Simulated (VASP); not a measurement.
# ZrO2 (Fm-3m): a series in a change of volume, part 2 of 3

Strain engineering needs slopes: what does a change of volume do to the lattice and the band edges of ZrO2?

VASP 6.6.1, plane waves and PAW; the level of theory is named at each step.

So far: Starting point; Relax the crystal, LDA; Relax at fixed volume, LDA.

The database entry behind the starting cell differs from later determinations by our own check (about 0.5 % short), so it need not match the best structure at ambient conditions.

### 4. Dielectric response, LDA

Linear response gives the dielectric tensors, Born charges and zone-centre modes.

Level: LDA; plane waves and PAW (Zr_sv, O).

File INCAR:

```
SYSTEM = ZrO2
PREC = Accurate
ENCUT = 600
EDIFF = 1E-08
NELM = 120
ISMEAR = 0
SIGMA = 0.02
LREAL = .FALSE.
ALGO = Normal
GGA = CA
NBANDS = 18
LASPH = .TRUE.
LWAVE = .FALSE.
LCHARG = .FALSE.
KPAR = 4
LEPSILON = .TRUE.
IBRION = 8
NSW = 1
```

File POSCAR:

```
ZrO2
1.0
    0.0000000000      2.5480700753      2.5480700753
    2.5480700753      0.0000000000      2.5480700753
    2.5480700753      2.5480700753      0.0000000000
Zr O
1 2
Direct
    0.0000000000      0.0000000000      0.0000000000
    0.2500000000      0.2500000000      0.2500000000
    0.7500000000      0.7500000000      0.7500000000
```

File KPOINTS:

```
Automatic mesh
0
Gamma
8 8 8
0 0 0
```

Potentials, in the order of the species: Zr_sv and O (LDA family, release 64).

Run with:

```
mpirun -np 4 vasp_std
```

Log:

```text
[... set-up lines as in an earlier step ...]
 entering main loop
       N       E                     dE             d eps       ncg     rms          rms(c)
DAV:   1     0.200277333808E+03    0.20028E+03   -0.15755E+04  1044   0.153E+03
DAV:   2    -0.275381604522E+02   -0.22782E+03   -0.22011E+03  1274   0.379E+02
DAV:   3    -0.372217498624E+02   -0.96836E+01   -0.96374E+01  1410   0.754E+01
DAV:   4    -0.375374761664E+02   -0.31573E+00   -0.31551E+00  1422   0.100E+01
[...]
DAV:  14    -0.313363720371E+02    0.81828E-07   -0.50403E-07  1356   0.517E-03    0.441E-03
DAV:  15    -0.313363720105E+02    0.26635E-07   -0.78444E-08  1168   0.265E-03    0.591E-04
DAV:  16    -0.313363720095E+02    0.97134E-09   -0.51763E-09   560   0.592E-04
   1 F= -.31336372E+02 E0= -.31336372E+02  d E =-.759458E-58
 Linear response reoptimize wavefunctions to high precision
DAV:   1    -0.313363720094E+02    0.11187E-09   -0.40270E-09  1094   0.422E-04
DAV:   2    -0.313363720095E+02   -0.47748E-10   -0.68952E-11   528   0.674E-05
 Linear response G [H, r] |phi>, progress :
  Direction:   1
       N       E                     dE             d eps       ncg     rms
RMM:   1    -0.896317753783E+02   -0.89632E+02    0.71063E+02  2291   0.160E+02
RMM:   2    -0.914708803991E+02   -0.18391E+01   -0.19462E+01  1862   0.295E+01
RMM:   3    -0.931372804951E+02   -0.16664E+01   -0.10789E+01  2338   0.100E+01
RMM:   4    -0.933349549398E+02   -0.19767E+00   -0.14535E+00  2452   0.399E+00
[...]
RMM:  25    -0.933900592594E+02    0.23228E-08   -0.17928E-05  1165   0.154E-04
RMM:  26    -0.933900593242E+02   -0.64758E-07   -0.13954E-05  1117   0.150E-04
RMM:  27    -0.933900592100E+02    0.11418E-06   -0.91384E-06  1105   0.148E-04
 Linear response G [H, r] |phi>, progress :
  Direction:   2
       N       E                     dE             d eps       ncg     rms
RMM:   1    -0.878589751508E+02   -0.87859E+02    0.70680E+02  2279   0.158E+02
RMM:   2    -0.890481022746E+02   -0.11891E+01   -0.17290E+01  1861   0.283E+01
RMM:   3    -0.905291551091E+02   -0.14811E+01   -0.92633E+00  2320   0.931E+00
RMM:   4    -0.907304409451E+02   -0.20129E+00   -0.13954E+00  2443   0.374E+00
[...]
RMM:  25    -0.907806362774E+02    0.13295E-07   -0.34446E-05  1165   0.154E-04
RMM:  26    -0.907806361661E+02    0.11135E-06   -0.15496E-05  1144   0.151E-04
RMM:  27    -0.907806363146E+02   -0.14850E-06   -0.17939E-05  1102   0.149E-04
 Linear response G [H, r] |phi>, progress :
  Direction:   3
       N       E                     dE             d eps       ncg     rms
RMM:   1    -0.918087009986E+02   -0.91809E+02    0.67613E+02  2227   0.156E+02
RMM:   2    -0.916753201384E+02    0.13338E+00   -0.16041E+01  1795   0.276E+01
RMM:   3    -0.929851651930E+02   -0.13098E+01   -0.77424E+00  2124   0.868E+00
[...]
RMM:  16    -0.463627746787E+00    0.11118E-06   -0.15108E-06  3121   0.142E-04    0.243E-05
RMM:  17    -0.463627828987E+00   -0.82200E-07   -0.92778E-07  2728   0.917E-05    0.120E-05
RMM:  18    -0.463627883696E+00   -0.54709E-07   -0.55984E-07  2447   0.682E-05    0.863E-06
 change of polarisation eV/A/(eV/A) component  2 :     0.005     0.889    -0.004
 dielectric tensor                  component  2 :     0.025     5.861    -0.020
 Linear response to external field, progress :
  Direction:   3
       N       E                     dE             d eps       ncg     rms          rms(c)
RMM:   1    -0.442259465910E+00   -0.44226E+00   -0.18854E+00  4668   0.398E+00
RMM:   2    -0.459705718412E+00   -0.17446E-01   -0.36772E-02  3954   0.876E-01    0.978E-01
RMM:   3    -0.451724610299E+00    0.79811E-02   -0.17579E-02  3888   0.799E-01    0.541E-01
RMM:   4    -0.459586089019E+00   -0.78615E-02   -0.96982E-03  3971   0.766E-01    0.115E-01
[...]
RMM:  13    -0.463627793585E+00   -0.16023E-06   -0.10482E-05  4489   0.826E-04    0.371E-05
RMM:  14    -0.463627974740E+00   -0.18115E-06   -0.66448E-06  4418   0.447E-04    0.515E-05
RMM:  15    -0.463627730120E+00    0.24462E-06   -0.40111E-06  3425   0.240E-04    0.651E-06
 change of polarisation eV/A/(eV/A) component  3 :     0.001     0.005     0.889
 dielectric tensor                  component  3 :     0.008     0.028     5.861
 Linear response DOF=           2
 Linear response progress:
  Degree of freedom:   1/  2
       N       E                     dE             d eps       ncg     rms          rms(c)
RMM:   1    -0.709938563754E+00   -0.70994E+00    0.18270E+00  2617   0.121E+01
RMM:   2    -0.669076541282E+00    0.40862E-01   -0.96780E-02  3296   0.216E+00    0.199E-01
RMM:   3    -0.670706042246E+00   -0.16295E-02   -0.29813E-02  3777   0.638E-01    0.747E-02
RMM:   4    -0.672314629714E+00   -0.16086E-02   -0.88594E-03  4859   0.272E-01    0.450E-02
[...]
RMM:  29    -0.672607816121E+00   -0.39963E-07    0.72077E-08  4119   0.188E-05    0.210E-06
RMM:  30    -0.672607831458E+00   -0.15337E-07    0.71227E-08  3000   0.150E-05    0.201E-06
RMM:  31    -0.672607826091E+00    0.53669E-08    0.57795E-08  2413   0.122E-05    0.256E-06
 first order change of Fermi-energy   0.17264E-02
 force on displaced ion       1 direction 1 :  -4.272   0.000   0.000
 Born effective charge ion    1 direction 1 :   5.732   0.000   0.000
 Linear response progress:
  Degree of freedom:   2/  2
       N       E                     dE             d eps       ncg     rms          rms(c)
RMM:   1    -0.371228074386E+00   -0.37123E+00    0.16711E-01  7662   0.352E+00
RMM:   2    -0.358032201176E+00    0.13196E-01   -0.11274E-02  6277   0.690E-01    0.196E-01
RMM:   3    -0.359423896071E+00   -0.13917E-02   -0.21181E-03  6736   0.247E-01    0.105E-01
RMM:   4    -0.361192742105E+00   -0.17688E-02   -0.83629E-04  6668   0.171E-01    0.216E-02
[...]
RMM:  12    -0.361329060688E+00   -0.32849E-07   -0.36760E-07  8722   0.316E-04    0.287E-05
RMM:  13    -0.361329288387E+00   -0.22770E-06    0.43881E-07  8554   0.169E-04    0.876E-06
RMM:  14    -0.361329290096E+00   -0.17095E-08    0.88599E-08  8830   0.867E-05    0.702E-06
 first order change of Fermi-energy   0.55183E-03
 force on displaced ion       2 direction 1 :  -9.879   0.000   0.000
 Born effective charge ion    2 direction 1 :  -2.866   0.000   0.000
 Born effective charges drift removed
 Linear response finished
```

It took 2.9 min on 4 MPI ranks of AMD EPYC 9R45, shared host; peak memory 1.2 GiB; 9.1 min of CPU time.

Parts of OUTCAR (step 4):

```text
  LATTYP: Found a face centered cubic cell.
 ALAT       =     5.0961401506

 Subroutine GETGRP returns: Found 48 space group operations
 (whereof 48 operations were pure point group operations)

The static configuration has the point symmetry O_h .

 Found     29 irreducible k-points:

   k-points           NKPTS =     29   k-points in BZ     NKDIM =     29   number of bands    NBANDS=     18

   dimension x,y,z NGX =    30 NGY =   30 NGZ =   30
   dimension x,y,z NGXF=    60 NGYF=   60 NGZF=   60

   ENCUT  =  600.0 eV  44.10 Ry    6.64 a.u.   7.20  7.20  7.20*2*pi/ulx,y,z

   NELECT =      24.0000    total number of electrons

  Total       -2.0217359     -2.0217359     -2.0217359      0.0000000      0.0000000      0.0000000
  in kB      -97.8973424    -97.8973424    -97.8973424      0.0000000      0.0000000      0.0000000
  external PRESSURE =     -97.8973424 kB  Pullay stress =       0.0000000 kB

 POSITION                                       TOTAL-FORCE (eV/Angst)
 -----------------------------------------------------------------------------------
      0.00000      0.00000      0.00000         0.000000      0.000000      0.000000
      1.27404      1.27404      1.27404        -0.000000     -0.000000     -0.000000
      3.82211      3.82211      3.82211         0.000000      0.000000      0.000000
 -----------------------------------------------------------------------------------
    total drift:                                0.000000     -0.000000      0.000000

 MACROSCOPIC STATIC DIELECTRIC TENSOR (including local field effects in DFT)
 ------------------------------------------------------
           5.861217     0.000000     0.000000
           0.000000     5.861217    -0.000000
           0.000000     0.000000     5.861217
 ------------------------------------------------------

 PIEZOELECTRIC TENSOR (including local field effects)  for field in x, y, z        (C/m^2)
          XX          YY          ZZ          XY          YZ          ZX
  --------------------------------------------------------------------------------
  x     0.00000     0.00000     0.00000     0.00000     0.00000     0.00000
  y     0.00000     0.00000     0.00000     0.00000     0.00000     0.00000
  z     0.00000     0.00000     0.00000     0.00000     0.00000     0.00000

 BORN EFFECTIVE CHARGES (including local field effects) (in |e|, cummulative output)
 ---------------------------------------------------------------------------------
 ion    1
    1     5.73207    -0.00000     0.00000
    2     0.00000     5.73207     0.00000
    3     0.00000     0.00000     5.73207
 ion    2
    1    -2.86603     0.00000     0.00000
    2     0.00000    -2.86603     0.00000
    3     0.00000     0.00000    -2.86603
 ion    3
    1    -2.86603     0.00000     0.00000
    2     0.00000    -2.86603     0.00000
    3     0.00000     0.00000    -2.86603

 Eigenvectors and eigenvalues of the dynamical matrix
 ----------------------------------------------------

   1 f  =   16.406961 THz   103.087979 2PiTHz  547.277326 cm-1    67.853710 meV
             X         Y         Z           dx          dy          dz
      0.000000  0.000000  0.000000     0.000000   -0.000000   -0.000000
      1.274035  1.274035  1.274035     0.000000   -0.000000   -0.707107
      3.822105  3.822105  3.822105    -0.000000    0.000000    0.707107

   2 f  =   16.406961 THz   103.087979 2PiTHz  547.277326 cm-1    67.853710 meV
             X         Y         Z           dx          dy          dz
      0.000000  0.000000  0.000000     0.000000   -0.000000   -0.000000
      1.274035  1.274035  1.274035    -0.024500    0.706682   -0.000000
      3.822105  3.822105  3.822105     0.024500   -0.706682    0.000000

   3 f  =   16.406961 THz   103.087979 2PiTHz  547.277326 cm-1    67.853710 meV
             X         Y         Z           dx          dy          dz
      0.000000  0.000000  0.000000    -0.000000   -0.000000    0.000000
      1.274035  1.274035  1.274035     0.706682    0.024500   -0.000000
      3.822105  3.822105  3.822105    -0.706682   -0.024500   -0.000000

   4 f  =    6.636701 THz    41.699624 2PiTHz  221.376528 cm-1    27.447179 meV
             X         Y         Z           dx          dy          dz
      0.000000  0.000000  0.000000     0.156710   -0.391322    0.286620
      1.274035  1.274035  1.274035    -0.187020    0.467011   -0.342058
      3.822105  3.822105  3.822105    -0.187020    0.467011   -0.342058

   5 f  =    6.636701 THz    41.699624 2PiTHz  221.376528 cm-1    27.447179 meV
             X         Y         Z           dx          dy          dz
      0.000000  0.000000  0.000000     0.484182    0.144321   -0.067686
      1.274035  1.274035  1.274035    -0.577831   -0.172235    0.080777
      3.822105  3.822105  3.822105    -0.577831   -0.172235    0.080777

   6 f  =    6.636701 THz    41.699624 2PiTHz  221.376528 cm-1    27.447179 meV
             X         Y         Z           dx          dy          dz
      0.000000  0.000000  0.000000     0.029188   -0.293054   -0.416064
      1.274035  1.274035  1.274035    -0.034833    0.349736    0.496539
      3.822105  3.822105  3.822105    -0.034833    0.349736    0.496539

   7 f/i=    0.001153 THz     0.007243 2PiTHz    0.038450 cm-1     0.004767 meV
             X         Y         Z           dx          dy          dz
      0.000000  0.000000  0.000000     0.143633    0.432024   -0.729988
      1.274035  1.274035  1.274035     0.060177    0.181003   -0.305839
      3.822105  3.822105  3.822105     0.060177    0.181003   -0.305839

   8 f/i=    0.001153 THz     0.007243 2PiTHz    0.038450 cm-1     0.004767 meV
             X         Y         Z           dx          dy          dz
      0.000000  0.000000  0.000000     0.326953   -0.711368   -0.356673
      1.274035  1.274035  1.274035     0.136982   -0.298038   -0.149433
      3.822105  3.822105  3.822105     0.136982   -0.298038   -0.149433

   9 f/i=    0.001153 THz     0.007243 2PiTHz    0.038450 cm-1     0.004767 meV
             X         Y         Z           dx          dy          dz
      0.000000  0.000000  0.000000    -0.782706   -0.217874   -0.282948
      1.274035  1.274035  1.274035    -0.327926   -0.091281   -0.118545
      3.822105  3.822105  3.822105    -0.327926   -0.091281   -0.118545

 MACROSCOPIC STATIC DIELECTRIC TENSOR IONIC CONTRIBUTION
 ------------------------------------------------------
          42.074325     0.000000     0.000000
           0.000000    42.074325     0.000000
           0.000000     0.000000    42.074325
 ------------------------------------------------------

 ELASTIC MODULI CONTR FROM IONIC RELAXATION (kBar)
 Direction    XX          YY          ZZ          XY          YZ          ZX
 --------------------------------------------------------------------------------
 XX          -0.0000     -0.0000     -0.0000     -0.0000     -0.0000     -0.0000
 YY          -0.0000     -0.0000     -0.0000     -0.0000     -0.0000      0.0000
 ZZ          -0.0000     -0.0000     -0.0000      0.0000     -0.0000     -0.0000
 XY          -0.0000     -0.0000      0.0000   -194.2344     -0.0000     -0.0000
 YZ          -0.0000     -0.0000     -0.0000     -0.0000   -194.2344     -0.0000
 ZX          -0.0000      0.0000     -0.0000     -0.0000     -0.0000   -194.2344
 --------------------------------------------------------------------------------

 PIEZOELECTRIC TENSOR IONIC CONTR  for field in x, y, z        (C/m^2)
          XX          YY          ZZ          XY          YZ          ZX
  --------------------------------------------------------------------------------
  x     0.00000     0.00000     0.00000     0.00000     0.00000     0.00000
  y     0.00000     0.00000     0.00000     0.00000     0.00000     0.00000
  z    -0.00000    -0.00000     0.00000    -0.00000    -0.00000    -0.00000

[... 1 part as in an earlier step ...]

[... 3 further parts left out ...]
```

CONTCAR:

```
ZrO2
   1.00000000000000
     0.0000000000000000    2.5480700753000001    2.5480700753000001
     2.5480700753000001    0.0000000000000000    2.5480700753000001
     2.5480700753000001    2.5480700753000001    0.0000000000000000
  Zr              O
     1     2
Direct
     0.0000000000000000    0.0000000000000000    0.0000000000000000
     0.2500000000000000    0.2500000000000000    0.2500000000000000
     0.7500000000000000    0.7500000000000000    0.7500000000000000
```

Numbers from this step:

* ε∞, diagonal: 5.86, 5.86, 5.86

### 5. Gap at another level, r2SCAN

The gap is read on the mesh at a level that opens it further.

Level: r2SCAN; plane waves and PAW (Zr_sv, O).

File INCAR:

```
SYSTEM = ZrO2
PREC = Accurate
ENCUT = 600
EDIFF = 1E-06
NELM = 100
ISMEAR = 0
SIGMA = 0.02
LREAL = .FALSE.
ALGO = Normal
METAGGA = R2SCAN
LASPH = .TRUE.
NBANDS = 16
LWAVE = .FALSE.
LCHARG = .FALSE.
KPAR = 4
```

POSCAR is that of step 4.

KPOINTS is that of step 4.

Run with:

```
mpirun -np 4 vasp_std
```

Log:

```text
[banner, memory and clock lines left out]
running    4 mpi-ranks, on    1 nodes
[...]
|                                                                             |
|               ----> ADVICE to this user running VASP <----                  |
|                                                                             |
|     You enforced a specific xc type in the INCAR file but a different       |
|     [... a line on the potential file left out ...]
|     I HOPE YOU KNOW WHAT YOU ARE DOING!                                     |
|                                                                             |

 LDA part: xc-table for (None), standard interpolation
 POSCAR, INCAR and KPOINTS ok, starting setup
[...]
entering main loop
       N       E                     dE             d eps       ncg     rms          rms(c)
DAV:   1    -0.495704919285E+02   -0.49570E+02   -0.16237E+04   928   0.177E+03
DAV:   2    -0.294264005230E+03   -0.24469E+03   -0.24009E+03  1160   0.425E+02
DAV:   3    -0.304524213498E+03   -0.10260E+02   -0.10248E+02  1536   0.848E+01
DAV:   4    -0.304771957331E+03   -0.24774E+00   -0.24767E+00  1216   0.926E+00
[...]
DAV:  12    -0.288698856285E+03    0.79771E-04   -0.47303E-04  1000   0.164E-01    0.330E-02
DAV:  13    -0.288698854811E+03    0.14737E-05   -0.22474E-05  1088   0.469E-02    0.559E-03
DAV:  14    -0.288698854796E+03    0.15157E-07   -0.31082E-07   816   0.444E-03
   1 F= -.28869885E+03 E0= -.28869885E+03  d E =-.136850E-77
```

The job ended after 23 s (4 MPI ranks; peak memory 0.6 GiB).

OUTCAR, selected parts (step 5):

```text
  Total       -0.2623987     -0.2623987     -0.2623987      0.0000000      0.0000000     -0.0000000
  in kB      -12.7059784    -12.7059784    -12.7059784      0.0000000      0.0000000     -0.0000000
  external PRESSURE =     -12.7059784 kB  Pullay stress =       0.0000000 kB

 POSITION                                       TOTAL-FORCE (eV/Angst)
 -----------------------------------------------------------------------------------
      0.00000      0.00000      0.00000         0.000000     -0.000000      0.000000
      1.27404      1.27404      1.27404         0.000000     -0.000000      0.000000
      3.82211      3.82211      3.82211        -0.000000      0.000000     -0.000000
 -----------------------------------------------------------------------------------
    total drift:                                0.000000     -0.000000      0.000000

  FREE ENERGIE OF THE ION-ELECTRON SYSTEM (eV)
  ---------------------------------------------------
  free  energy   TOTEN  =      -288.6988547960 eV

  energy  without entropy=     -288.6988547960  energy(sigma->0) =     -288.69885480

[... 1 part as in an earlier step ...]

[... 2 further parts left out ...]
[key lines of the parts left out:]
E-fermi :   7.1991
```

Read from the output:

| Property | Result |
| --- | --- |
| energy(sigma→0) of the program | -288.6989 eV |
| stress, compression positive | xx, yy, zz -1.27, -1.27, -1.27 GPa |

The run ends at a pressure of -1.27 GPa.

### 6. Gap at another level, TB-mBJ

The gap is read on the mesh at a level that opens it further.

Level: TB-mBJ; plane waves and PAW (Zr_sv, O).

TB-mBJ has no energy functional, so the total energy, stress and pressure in this output mean nothing.

INCAR, as its differences from that of step 5:

```diff
@@ -4,3 +4,3 @@
 EDIFF = 1E-06
-NELM = 100
+NELM = 150
 ISMEAR = 0
@@ -9,3 +9,3 @@
 ALGO = Normal
-METAGGA = R2SCAN
+METAGGA = MBJ
 LASPH = .TRUE.
```

POSCAR is that of step 5.

KPOINTS is that of step 5.

Run with:

```
mpirun -np 4 vasp_std
```

Log:

```text
[banner, memory and clock lines left out]
running    4 mpi-ranks, on    1 nodes
[...]
[... a notice as in an earlier step ...]

 LDA part: xc-table for (None), standard interpolation
 POSCAR, INCAR and KPOINTS ok, starting setup
[...]
entering main loop
       N       E                     dE             d eps       ncg     rms          rms(c)
DAV:   1     0.171700672881E+03    0.17170E+03   -0.15857E+04   928   0.173E+03
DAV:   2    -0.625558450114E+02   -0.23426E+03   -0.22998E+03  1168   0.412E+02
DAV:   3    -0.728114818698E+02   -0.10256E+02   -0.10243E+02  1600   0.818E+01
DAV:   4    -0.730080862032E+02   -0.19660E+00   -0.19656E+00  1168   0.875E+00
[...]
DAV:  53    -0.673261365010E+02   -0.19855E-05   -0.55562E-12   464   0.441E-05    0.414E-06
DAV:  54    -0.673261398585E+02   -0.33576E-05   -0.30089E-12   464   0.259E-05    0.634E-06
DAV:  55    -0.673261397331E+02    0.12539E-06    0.29779E-12   464   0.135E-05
   1 F= -.67326140E+02 E0= -.67326140E+02  d E =-.552406E-57
```

Wall time 33 s (4 MPI ranks); peak memory 0.61 GiB.

From OUTCAR (step 6):

```text
  Total      -26.8580550    -26.8580550    -26.8580550      0.0000000      0.0000000      0.0000000
  in kB    -1300.5320005  -1300.5320005  -1300.5320005      0.0000000      0.0000000      0.0000000
  external PRESSURE =   -1300.5320005 kB  Pullay stress =       0.0000000 kB

 POSITION                                       TOTAL-FORCE (eV/Angst)
 -----------------------------------------------------------------------------------
      0.00000      0.00000      0.00000        -0.000000     -0.000000     -0.000000
      1.27404      1.27404      1.27404         0.000000      0.000000      0.000000
      3.82211      3.82211      3.82211        -0.000000     -0.000000     -0.000000
 -----------------------------------------------------------------------------------
    total drift:                                0.000000     -0.000000      0.000000

  FREE ENERGIE OF THE ION-ELECTRON SYSTEM (eV)
  ---------------------------------------------------
  free  energy   TOTEN  =       -67.3261397331 eV

  energy  without entropy=      -67.3261397331  energy(sigma->0) =      -67.32613973

[... 2 parts as in an earlier step ...]

[... 1 further part left out ...]
[key lines of the parts left out:]
E-fermi :   7.8990
```

[end of part 2 of 3]

[Lines on the potential files, build, host, timing and source positions are cut from VASP's logs without a mark.]

[Logs are printed without paths, hosts, clocks, repeated set-up lines and the standing remarks that a program may print on its own settings, such as how far it seeks lower states.]

[Hosts, paths, dates, database ids (printed as entryN), source tags and the programs' standing remarks are cut or masked in the printed files.]

[In band tables of VASP the shares of atoms and orbitals are scaled to a sum of 1 inside the atoms' spheres.]
